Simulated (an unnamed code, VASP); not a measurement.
# Cross-check of Ga32P32H (bond-centred H in GaP) between VASP and the unnamed code

Wanted: the spread between two codes on one cell, functional and k mesh. Of the first pair: The cell is taken from a series of runs on this material, whose earlier steps may have relaxed, scaled, displaced or heated it; both programs get it as it stands.

Program: the unnamed code. Level of theory: plane waves, with VASP 6.6.1 beside it; PBEsol. Results are calculated unless marked as measured.

**1. The starting structure**

The cell holds 65 atoms: 32 Ga, 32 P and 1 H. Its edges and angles: a = 10.877 Å, b = 10.877 Å, c = 10.877 Å, α = 90.0°, β = 90.0°, γ = 90.0°. It derives from GaP (GaP (F-43m)). Nearest the centre at fractional (0.443, 0.451, 0.581): H65 at 0.21 Å, P40 at 1.57 Å, Ga29 at 1.78 Å, P61 at 2.87 Å, Ga15 at 2.95 Å, Ga22 at 3.03 Å, P43 at 3.10 Å, P50 at 3.17 Å. The cell carries charge +1.

**2. The unnamed code: single point, PBEsol, pair 1**

The unnamed code runs on its default PAW (the set named soft_2) files.

With cell and atoms fixed, the geometry can't cause a difference; cores, projectors, grids and the points listed under the comparison can.

Input file input.yaml:

```yaml
crystal:
  lattice:
    - [10.87693885, 0.0, 0.0]
    - [0.0, 0.0, -10.87693885]
    - [0.0, 10.87693885, 0.0]
  atoms:
    - { symbol: Ga, position: [-0.000349196, -0.000230993, 0.000367189] }
    - { symbol: Ga, position: [-0.000619501, 0.249416136, 0.25016693] }
    - { symbol: Ga, position: [0.249266009, -0.000504151, 0.250194687] }
    - { symbol: Ga, position: [0.248823933, 0.24891659, 0.001297852] }
    - { symbol: P, position: [0.124112197, 0.124238979, 0.12582704] }
    - { symbol: P, position: [0.124223466, 0.375294699, 0.374295698] }
    - { symbol: P, position: [0.37517089, 0.124338128, 0.374277928] }
    - { symbol: P, position: [0.374821986, 0.374949824, 0.123362937] }
    - { symbol: Ga, position: [-0.000736452, -0.000563195, 0.499794723] }
    - { symbol: Ga, position: [-0.000935064, 0.24939974, 0.750920229] }
    - { symbol: Ga, position: [0.249276517, -0.000787713, 0.750950549] }
    - { symbol: Ga, position: [0.243740332, 0.243844422, 0.495601528] }
    - { symbol: P, position: [0.12278156, 0.122907435, 0.626194703] }
    - { symbol: P, position: [0.121569293, 0.373737883, 0.878408092] }
    - { symbol: P, position: [0.373626456, 0.121655986, 0.878451041] }
    - { symbol: P, position: [0.355168203, 0.355277494, 0.643909765] }
    - { symbol: Ga, position: [-0.001257306, 0.500470583, 0.001604254] }
    - { symbol: Ga, position: [0.000509819, 0.750492713, 0.249846623] }
    - { symbol: Ga, position: [0.24968848, 0.49802325, 0.247937938] }
    - { symbol: Ga, position: [0.249737447, 0.749894132, 2.5738e-05] }
    - { symbol: P, position: [0.124975106, 0.625004959, 0.125166345] }
    - { symbol: P, position: [0.124875439, 0.87463942, 0.375584274] }
    - { symbol: P, position: [0.37248011, 0.629156888, 0.370303568] }
    - { symbol: P, position: [0.373851997, 0.875400024, 0.124423239] }
    - { symbol: Ga, position: [0.000376419, 0.500600442, 0.499904673] }
    - { symbol: Ga, position: [0.000250394, 0.749927525, 0.750458084] }
    - { symbol: Ga, position: [0.243147707, 0.502518295, 0.757383935] }
    - { symbol: Ga, position: [0.250144801, 0.751851257, 0.502099539] }
    - { symbol: P, position: [0.125103237, 0.625038577, 0.624856431] }
    - { symbol: P, position: [0.12447618, 0.874507035, 0.875497378] }
    - { symbol: P, position: [0.375364102, 0.625113577, 0.87513502] }
    - { symbol: P, position: [0.375151003, 0.876450541, 0.625029596] }
    - { symbol: Ga, position: [0.50033386, -0.00114055, 0.001647996] }
    - { symbol: Ga, position: [0.497918528, 0.249829604, 0.247948386] }
    - { symbol: Ga, position: [0.750378413, 0.000633659, 0.24985336] }
    - { symbol: Ga, position: [0.749772267, 0.249839792, 1.6759e-05] }
    - { symbol: P, position: [0.624891443, 0.125103201, 0.125182453] }
    - { symbol: P, position: [0.628990097, 0.372638778, 0.370333241] }
    - { symbol: P, position: [0.874495669, 0.125059132, 0.375558604] }
    - { symbol: P, position: [0.875265876, 0.373990086, 0.124400981] }
    - { symbol: Ga, position: [0.500457235, 0.000515042, 0.4999174] }
    - { symbol: Ga, position: [0.502346067, 0.243283231, 0.757396267] }
    - { symbol: Ga, position: [0.749756157, 0.000377236, 0.750480505] }
    - { symbol: Ga, position: [0.751687836, 0.250284617, 0.502102671] }
    - { symbol: P, position: [0.624890683, 0.125235941, 0.624873005] }
    - { symbol: P, position: [0.624968253, 0.375477071, 0.875150892] }
    - { symbol: P, position: [0.874388998, 0.124591689, 0.875491834] }
    - { symbol: P, position: [0.876320544, 0.375289896, 0.625021024] }
    - { symbol: Ga, position: [0.500447894, 0.500588128, 4.6166e-05] }
    - { symbol: Ga, position: [0.501120871, 0.753615213, 0.246618679] }
    - { symbol: Ga, position: [0.753465267, 0.501211815, 0.246631187] }
    - { symbol: Ga, position: [0.750558707, 0.750664922, -0.000228277] }
    - { symbol: P, position: [0.625397314, 0.625518557, 0.124324958] }
    - { symbol: P, position: [0.625217744, 0.875799099, 0.374714706] }
    - { symbol: P, position: [0.875660703, 0.625343636, 0.374701479] }
    - { symbol: P, position: [0.874929422, 0.875051423, 0.125255495] }
    - { symbol: Ga, position: [0.531335199, 0.531546895, 0.469713354] }
    - { symbol: Ga, position: [0.498306941, 0.752453487, 0.750748922] }
    - { symbol: Ga, position: [0.752306825, 0.498421295, 0.750758281] }
    - { symbol: Ga, position: [0.754038781, 0.754162514, 0.498904059] }
    - { symbol: P, position: [0.630083215, 0.630214103, 0.628315578] }
    - { symbol: P, position: [0.625004557, 0.875149202, 0.8752665] }
    - { symbol: P, position: [0.87503367, 0.625136905, 0.875228712] }
    - { symbol: P, position: [0.876035877, 0.87619443, 0.626524344] }
    - { symbol: H, position: [0.434536685, 0.434497277, 0.57407514] }
  host:
    repeats: [2, 2, 2]
    atoms:
      - { symbol: Ga, position: [0.0, 0.0, 0.0] }
      - { symbol: Ga, position: [0.0, 0.5, 0.5] }
      # ... 6 more atoms of the perfect host
total_charge: 1
basis:
  ecutwfc: 420
  xc_grid: 2
hamiltonian:
  xc: pbesol
kpoints:
  mp_grid: { grid: [2, 2, 2], shift: [0.5, 0.5, 0.5] }
scf:
  occupations: { method: fermi_dirac, width: 0.01 }
  max_iter: 120
output:
  forces: true
  charged_corrections:
    epsilon: 10.63
    static_epsilon: 12.63
    defect_position: [0.442568, 0.450578, 0.580645]
  eigenvalues: true
checkpoint:
  read: "../relax0.run"
  write: "../point0.run"
  compress: false
  write_wavefunctions: true
  write_every: 100000
```

Command:

```
> dft run input.yaml --threads 2 --pin off --max-ram 4710MiB --backend cpu --events-out ev --progress --plain --runs-dir out
```

Numbers of over 12 decimals in the logs are rounded to 6 here.

Log:

```text
Engine: dft, aarch64-unknown-linux-gnu
Pseudopotentials: kind: paw
Pseudopotential: Ga, paw, valence charge 13, recommended cutoff 420 eV (normal), Ga.paw
Pseudopotential: P, paw, valence charge 5, recommended cutoff 420 eV (normal), P.paw
Pseudopotential: H, paw, valence charge 1, recommended cutoff 420 eV (normal), H.paw
Functional definition: PBEsol
  exchange = pbesol_x
  correlation = pbesol_c
Crystal: 65 atoms, lattice volume = 1286.827 Å³
Basis set: ecut = 420 eV, 25269 PW (Γ), exchange–correlation on 150×150×150 points (8 copies of the dense FFT grid, shifted against one another)
Bands: 353, of which v1, the nominal top of the filled ones, is band 288 counted from 1 (287 counted from 0)
Symmetry: 1 space group operations
Space group: P1 (ITA 1), of the structure as read, at distance tolerance 1.1e-4 Å
k-points: 4 of 8 (time reversal used)
Non-local potential: Ga, projectors of the file, l = 0: 2, l = 1: 2, l = 2: 3, l = 3: 1
Non-local potential: P, projectors of the file, l = 0: 2, l = 1: 2, l = 2: 2
Non-local potential: H, projectors of the file, l = 0: 2, l = 1: 1
PAW form: soft (Blöchl's): semilocal exchange-correlation on the pseudo side does not see the compensation charge
PAW frozen core: Ga, regenerated for the run's functional, and the local potential with it (the file was generated under x = pbe(κ = 0.804, μ = 0.219515), c = pbe(β = 0.066725))
PAW frozen core: P, regenerated for the run's functional, and the local potential with it (the file was generated under x = pbe(κ = 0.804, μ = 0.219515), c = pbe(β = 0.066725))
PAW one-centre angular grid: Ga, 590 points (default); XC on 64 Gauss nodes
PAW one-centre angular grid: P, 110 points (default); XC on 64 Gauss nodes
PAW one-centre angular grid: H, 110 points (default); XC on 64 Gauss nodes
Initial density: read from a saved state, or passed on in memory by an earlier SCF of this step, an earlier step, the calling program or the single point that the run made first
Initial wavefunctions: pseudopotential atomic-orbital guess — the wavefunctions supplied were not used: k-point sampling differs
Functional: x = pbesol(κ = 0.804, μ = 0.123457), c = pbesol(β = 0.046)
iter 1 solved again at ethr=8.34e-6 eV; its pass at ethr=3.10e-3 eV (dr2=4.80e-2 eV) is discarded
SCF iter   1: F=—  HF=-143511.875483 eV  |F-HF|=—  |Δ(HF+E_count)|=         —  Δρ=2.23e-3  dr2=4.70e-2  ethr=8.34e-6  ⟨swp⟩=4.0  Hψ=9665  notcnv=0
preconditioner: auto → Resta (q_TF=auto, 2.386 Å⁻¹)  ε∞=4.2  [insulator: Δε(μ)=1.581 eV  Ē_g=13.864 eV  σ=0.010 eV  W_gap=1.00  n_scr=304 (ndim 8)  ℏωp=24.8 eV  f_vac=0.006  D(μ)=0.00/eV (n_scr^D=0)  ε∞_Penn≈4.2]
SCF iter   2: F=—  HF=-143511.867622 eV  |F-HF|=—  |Δ(HF+E_count)|=   7.86e-3  Δρ=1.25e-3  dr2=1.49e-2  ethr=8.16e-6  ⟨swp⟩=3.0  Hψ=1512  notcnv=0
SCF iter   3: F=—  HF=-143511.865167 eV  |F-HF|=—  |Δ(HF+E_count)|=   2.46e-3  Δρ=1.19e-4  dr2=2.37e-4  ethr=2.59e-6  ⟨swp⟩=3.8  Hψ=2195  notcnv=0
SCF iter   4: F=—  HF=-143511.865265 eV  |F-HF|=—  |Δ(HF+E_count)|=   9.83e-5  Δρ=6.08e-5  dr2=7.93e-5  ethr=4.11e-8  ⟨swp⟩=3.0  Hψ=2580  notcnv=0
SCF iter   5: F=—  HF=-143511.864250 eV  |F-HF|=—  |Δ(HF+E_count)|=   1.01e-3  Δρ=2.01e-5  dr2=5.31e-6  ethr=1.38e-8  ⟨swp⟩=2.0  Hψ=2564  notcnv=0
SCF iter   6: F=—  HF=-143511.864250 eV  |F-HF|=—  |Δ(HF+E_count)|=   2.59e-7  Δρ=6.96e-6  dr2=7.92e-7  ethr=9.22e-10  ⟨swp⟩=2.0  Hψ=2802  notcnv=0
SCF iter   7: F=-143511.864250 eV  HF=-143511.864250 eV  |F-HF|=2.06e-8  |Δ(HF+E_count)|=   3.36e-7  Δρ=1.75e-6  dr2=4.78e-8  ethr=1.74e-11  ⟨swp⟩=4.2  Hψ=6058  notcnv=0
SCF 1 converged in 7 iterations: F = -143511.864250 eV  dr2 = 4.78e-8
  greatest PAW one-centre occupation: 0.994 electrons in one spin orbital (limit 2), on the Ga atom at site 56 (counted from 0), in its partial waves of l = 2
SCF converged after 7 iterations
Free energy (F): -143511.864250 eV
Harris-Foulkes:  -143511.864250 eV  (|F-HF|=2.06e-8)
Internal energy: -143511.864250 eV  (E = F + TS)
E sigma→0 (E₀):  -143511.864250 eV
Fermi energy:    7.633533 eV
--- Per-component energies (eV) ---
  E_band       = -1892.940509
  E_kinetic    = 5968.424392
  E_local      = -70429.379512  (includes V_loc(G=0)·N_el)
  E_nonlocal   = 14721.677229
  E_hartree    = 32530.555874
  E_xc         = -4154.243698
  E_vxc        = -3814.495804  (∫ρ·V_xc dr)
  E_paw        = -80114.664092  (= ΣΔE_a)
  E_vpaw       = -13400.266634  (= ΣTr[D̂ρ^β])
  E_aug_tail   = -0.004557  (compensation charges beyond the density's cutoff)
  E_ewald      = -42063.320251
  E_core_change = 29.090365  (= ΣΔE_core)
  E_smearing   = -0.000000  (= −TS)
  E_closure    = 0.000000  (closes the sum)
  E_deformation_potential = 13.580077  (in the stress; not in F)
  Σ components = -143511.864250   (vs F -143511.864250, Δ=0.00e0)
--- Forces (eV/Å), atoms counted from 1 ---
  atom   1  Ga    -0.01195228    -0.01523338     0.01185516
[...]
k-point 2: bands = [... 284 lower, 6.3582, 6.3878, 6.8155, 6.8324, 8.4232, 8.7679, 8.8428, 8.9029, ... 61 higher]
  k-point 3: bands = [... 284 lower, 6.3582, 6.3877, 6.8155, 6.8324, 8.4232, 8.7679, 8.8428, 8.9030, ... 61 higher]
```

Run time: 4.3 min. Hardware: 2 threads of Arm Neoverse V2, shared host; peak memory 3 GiB.

**3. VASP: single point, PBEsol, pair 1**

The same cell, functional, mesh and smearing now go to VASP, with its own data sets.

Lines of VASP's logs that name or quote its potential files are left out.

Input file INCAR:

```
SYSTEM = Ga32P32H
PREC = Accurate
ENCUT = 400
EDIFF = 1E-06
NELM = 120
ISMEAR = -1
SIGMA = 0.01
LREAL = Auto
ALGO = Normal
GGA = PS
NELECT = 576
NBANDS = 336
LORBIT = 11
LWAVE = .FALSE.
LCHARG = .FALSE.
ISIF = 2
ISYM = 0
LASPH = .TRUE.
GGA_COMPAT = .FALSE.
EFERMI = MIDGAP
KPAR = 4
```

Input file POSCAR:

```
Ga32P32H
1.0
   10.8769388502      0.0000000000      0.0000000000
    0.0000000000      0.0000000000    -10.8769388502
    0.0000000000     10.8769388502      0.0000000000
Ga P H
32 32 1
Direct
    0.9996508035      0.9997690071      0.0003671892
    0.9993804988      0.2494161357      0.2501669298
    0.2492660094      0.9994958491      0.2501946866
    0.2488239331      0.2489165902      0.0012978523
    0.9992635480      0.9994368049      0.4997947233
    0.9990649356      0.2493997396      0.7509202287
    0.2492765166      0.9992122873      0.7509505485
    0.2437403319      0.2438444216      0.4956015279
    0.9987426936      0.5004705835      0.0016042541
    0.0005098186      0.7504927129      0.2498466230
    0.2496884804      0.4980232501      0.2479379377
    0.2497374470      0.7498941323      0.0000257382
    0.0003764193      0.5006004416      0.4999046735
    0.0002503943      0.7499275246      0.7504580839
    0.2431477068      0.5025182947      0.7573839349
    0.2501448011      0.7518512573      0.5020995390
    0.5003338602      0.9988594497      0.0016479962
    0.4979185284      0.2498296037      0.2479483862
    0.7503784131      0.0006336590      0.2498533602
    0.7497722672      0.2498397924      0.0000167592
    0.5004572349      0.0005150424      0.4999174001
    0.5023460673      0.2432832314      0.7573962670
    0.7497561569      0.0003772356      0.7504805054
    0.7516878357      0.2502846165      0.5021026712
    0.5004478940      0.5005881283      0.0000461663
    0.5011208711      0.7536152134      0.2466186794
    0.7534652671      0.5012118151      0.2466311872
    0.7505587073      0.7506649220      0.9997717231
    0.5313351985      0.5315468952      0.4697133536
    0.4983069411      0.7524534871      0.7507489216
    0.7523068252      0.4984212949      0.7507582811
    0.7540387813      0.7541625140      0.4989040588
    0.1241121971      0.1242389794      0.1258270399
    0.1242234661      0.3752946993      0.3742956980
    0.3751708898      0.1243381276      0.3742779281
    0.3748219855      0.3749498239      0.1233629371
    0.1227815603      0.1229074354      0.6261947028
    0.1215692933      0.3737378829      0.8784080924
    0.3736264556      0.1216559862      0.8784510406
    0.3551682026      0.3552774942      0.6439097654
    0.1249751059      0.6250049593      0.1251663446
    0.1248754387      0.8746394198      0.3755842743
    0.3724801105      0.6291568881      0.3703035679
    0.3738519968      0.8754000243      0.1244232394
    0.1251032365      0.6250385772      0.6248564311
    0.1244761803      0.8745070351      0.8754973779
    0.3753641021      0.6251135768      0.8751350199
    0.3751510028      0.8764505413      0.6250295960
    0.6248914429      0.1251032007      0.1251824534
    0.6289900968      0.3726387784      0.3703332410
    0.8744956694      0.1250591318      0.3755586044
    0.8752658764      0.3739900856      0.1244009806
    0.6248906832      0.1252359414      0.6248730049
    0.6249682527      0.3754770710      0.8751508921
    0.8743889978      0.1245916889      0.8754918338
    0.8763205445      0.3752898963      0.6250210237
    0.6253973141      0.6255185570      0.1243249582
    0.6252177440      0.8757990987      0.3747147062
    0.8756607026      0.6253436358      0.3747014787
    0.8749294215      0.8750514227      0.1252554946
    0.6300832145      0.6302141027      0.6283155776
    0.6250045573      0.8751492019      0.8752664997
    0.8750336697      0.6251369051      0.8752287122
    0.8760358766      0.8761944304      0.6265243438
    0.4345366855      0.4344972774      0.5740751400
```

Input file KPOINTS:

```
Points of the shifted mesh
8
Reciprocal
 0.2500000000  0.2500000000  0.2500000000 1
 0.2500000000  0.2500000000  0.7500000000 1
 0.2500000000  0.7500000000  0.2500000000 1
 0.2500000000  0.7500000000  0.7500000000 1
 0.7500000000  0.2500000000  0.2500000000 1
 0.7500000000  0.2500000000  0.7500000000 1
 0.7500000000  0.7500000000  0.2500000000 1
 0.7500000000  0.7500000000  0.7500000000 1
```

Potentials, in the order of the species: Ga_d, P and H (PBE family, release 64).

Command:

```
> mpirun -np 8 vasp_std
```

Log:

```text
[banner, memory and clock lines left out]
running    8 mpi-ranks, on    1 nodes
[...]
|                                                                             |
|           W    W    AA    RRRRR   N    N  II  N    N   GGGG   !!!           |
|           W    W   A  A   R    R  NN   N  II  NN   N  G    G  !!!           |
|           W    W  A    A  R    R  N N  N  II  N N  N  G       !!!           |
|           W WW W  AAAAAA  RRRRR   N  N N  II  N  N N  G  GGG   !            |
|           WW  WW  A    A  R   R   N   NN  II  N   NN  G    G                |
|           W    W  A    A  R    R  N    N  II  N    N   GGGG   !!!           |
|                                                                             |
|     For optimal performance we recommend to set                             |
|       NCORE = 2 up to number-of-cores-per-socket                            |
|     NCORE specifies how many cores store one orbital (NPAR=cpu/NCORE).      |
|     This setting can greatly improve the performance of VASP for DFT.       |
[...]
DAV:   5    -0.333596843112E+03   -0.10575E+02   -0.10507E+02  8040   0.194E+01BRMIX: very serious problems
 the old and the new charge density differ
 old charge density:   577.00000 new  575.99997
BRMIX: very serious problems
 the old and the new charge density differ
 old charge density:   577.00000 new  575.99997
BRMIX: very serious problems
 the old and the new charge density differ
 old charge density:   577.00000 new  575.99997
BRMIX: very serious problems
 the old and the new charge density differ
 old charge density:   577.00000 new  575.99997
    0.246E+01
DAV:   6    -0.325966164527E+03    0.76307E+01   -0.16389E+01  7848   0.192E+01    0.144E+01
DAV:   7    -0.324855577214E+03    0.11106E+01   -0.10923E+01  6456   0.726E+00    0.407E+00
DAV:   8    -0.324757240451E+03    0.98337E-01   -0.23229E+00  6312   0.107E+01    0.125E+00
DAV:   9    -0.324788853878E+03   -0.31613E-01   -0.49817E-01  6672   0.429E+00    0.509E-01
[...]
DAV:  17    -0.324795582162E+03   -0.16198E-05   -0.95566E-05  7616   0.425E-02    0.758E-03
DAV:  18    -0.324795584460E+03   -0.22976E-05   -0.28536E-05  5776   0.227E-02    0.836E-03
DAV:  19    -0.324795583850E+03    0.60993E-06   -0.23458E-06  3760   0.160E-02
   1 F= -.32479558E+03 E0= -.32479558E+03  d E =0.000000E+00
```

From OUTCAR (step 3):

```text
  Total       -6.3127727     -6.0715243     -6.3098419     -1.1425658      1.1532923     -1.5236760
  in kB       -7.8597851     -7.5594162     -7.8561362     -1.4225638      1.4359189     -1.8970691
  external PRESSURE =      -7.7584458 kB  Pullay stress =       0.0000000 kB

 POSITION                                       TOTAL-FORCE (eV/Angst)
 -----------------------------------------------------------------------------------
     10.87314      0.00399    -10.87443        -0.013296     -0.013619      0.012934
     10.87020      2.72105     -2.71288        -0.012461     -0.009360      0.005934
      2.71125      2.72135    -10.87146        -0.006931     -0.010202      0.011987
      2.70644      0.01412     -2.70745        -0.010018     -0.015335      0.007516
     10.86893      5.43624    -10.87081        -0.008406      0.019431      0.008338
     10.86677      8.16771     -2.71271        -0.014367     -0.010185      0.016043
      2.71137      8.16804    -10.86837        -0.016702     -0.011928      0.015915
      2.65115      5.39063     -2.65228        -0.029874      0.005145      0.029660
     10.86326      0.01745     -5.44359        -0.014004     -0.007319     -0.006419
      0.00555      2.71757     -8.16306        -0.009215     -0.011995      0.008852
      2.71585      2.69681     -5.41697        -0.015801     -0.014029      0.010408
      2.71638      0.00028     -8.15655        -0.017337     -0.011890      0.012117
      0.00409      5.43743     -5.44500        -0.012212     -0.014096      0.013468
      0.00272      8.16269     -8.15692        -0.011265     -0.007540      0.009036
[...]
-----------------------------------------------------------------------------------
    total drift:                               -0.002953      0.005688     -0.007012

  FREE ENERGIE OF THE ION-ELECTRON SYSTEM (eV)
  ---------------------------------------------------
  free  energy   TOTEN  =      -324.7955838502 eV

  energy  without entropy=     -324.7955838502  energy(sigma->0) =     -324.79558385

[... 2 further parts left out ...]
```

The cell is charged against a uniform background.

The run ends at a pressure of -0.78 GPa, with forces up to 0.10 eV/Å.

**4. Differences**

Known differences besides the potentials themselves: the cutoff is 420 eV in the unnamed code and 400 eV in VASP (PREC = Accurate, projectors in real space); the unnamed code makes its cores anew for this functional, VASP keeps those of its PBE data sets. Total energies have different zeros and are not compared.

Compared:

| quantity | unnamed code | VASP | difference |
| --- | --- | --- | --- |
| gap on the k mesh (eV) | 1.584 | 1.587 | -0.003 |

The largest component of a force difference here is 6 meV/Å. A gap on the mesh is an upper bound, since the band edges may lie between its points. The cell carries a charge of +1 e against a uniform background, so its pressure also hangs on how the neutralising background is counted, and in a defect's cell a gap may be the spacing between its levels.

(Continued in part 2 of 2.)

[Lines on the potential files, build, host, timing and source positions are cut from VASP's logs without a mark.]

[Logs are printed without paths, hosts, clocks, repeated set-up lines and the standing remarks that a program may print on its own settings, such as how far it seeks lower states.]

[Hosts, paths, dates, database ids (printed as entryN), source tags and the programs' standing remarks are cut or masked in the printed files.]

[VASP runs that did not converge can be left out without a line of their own.]
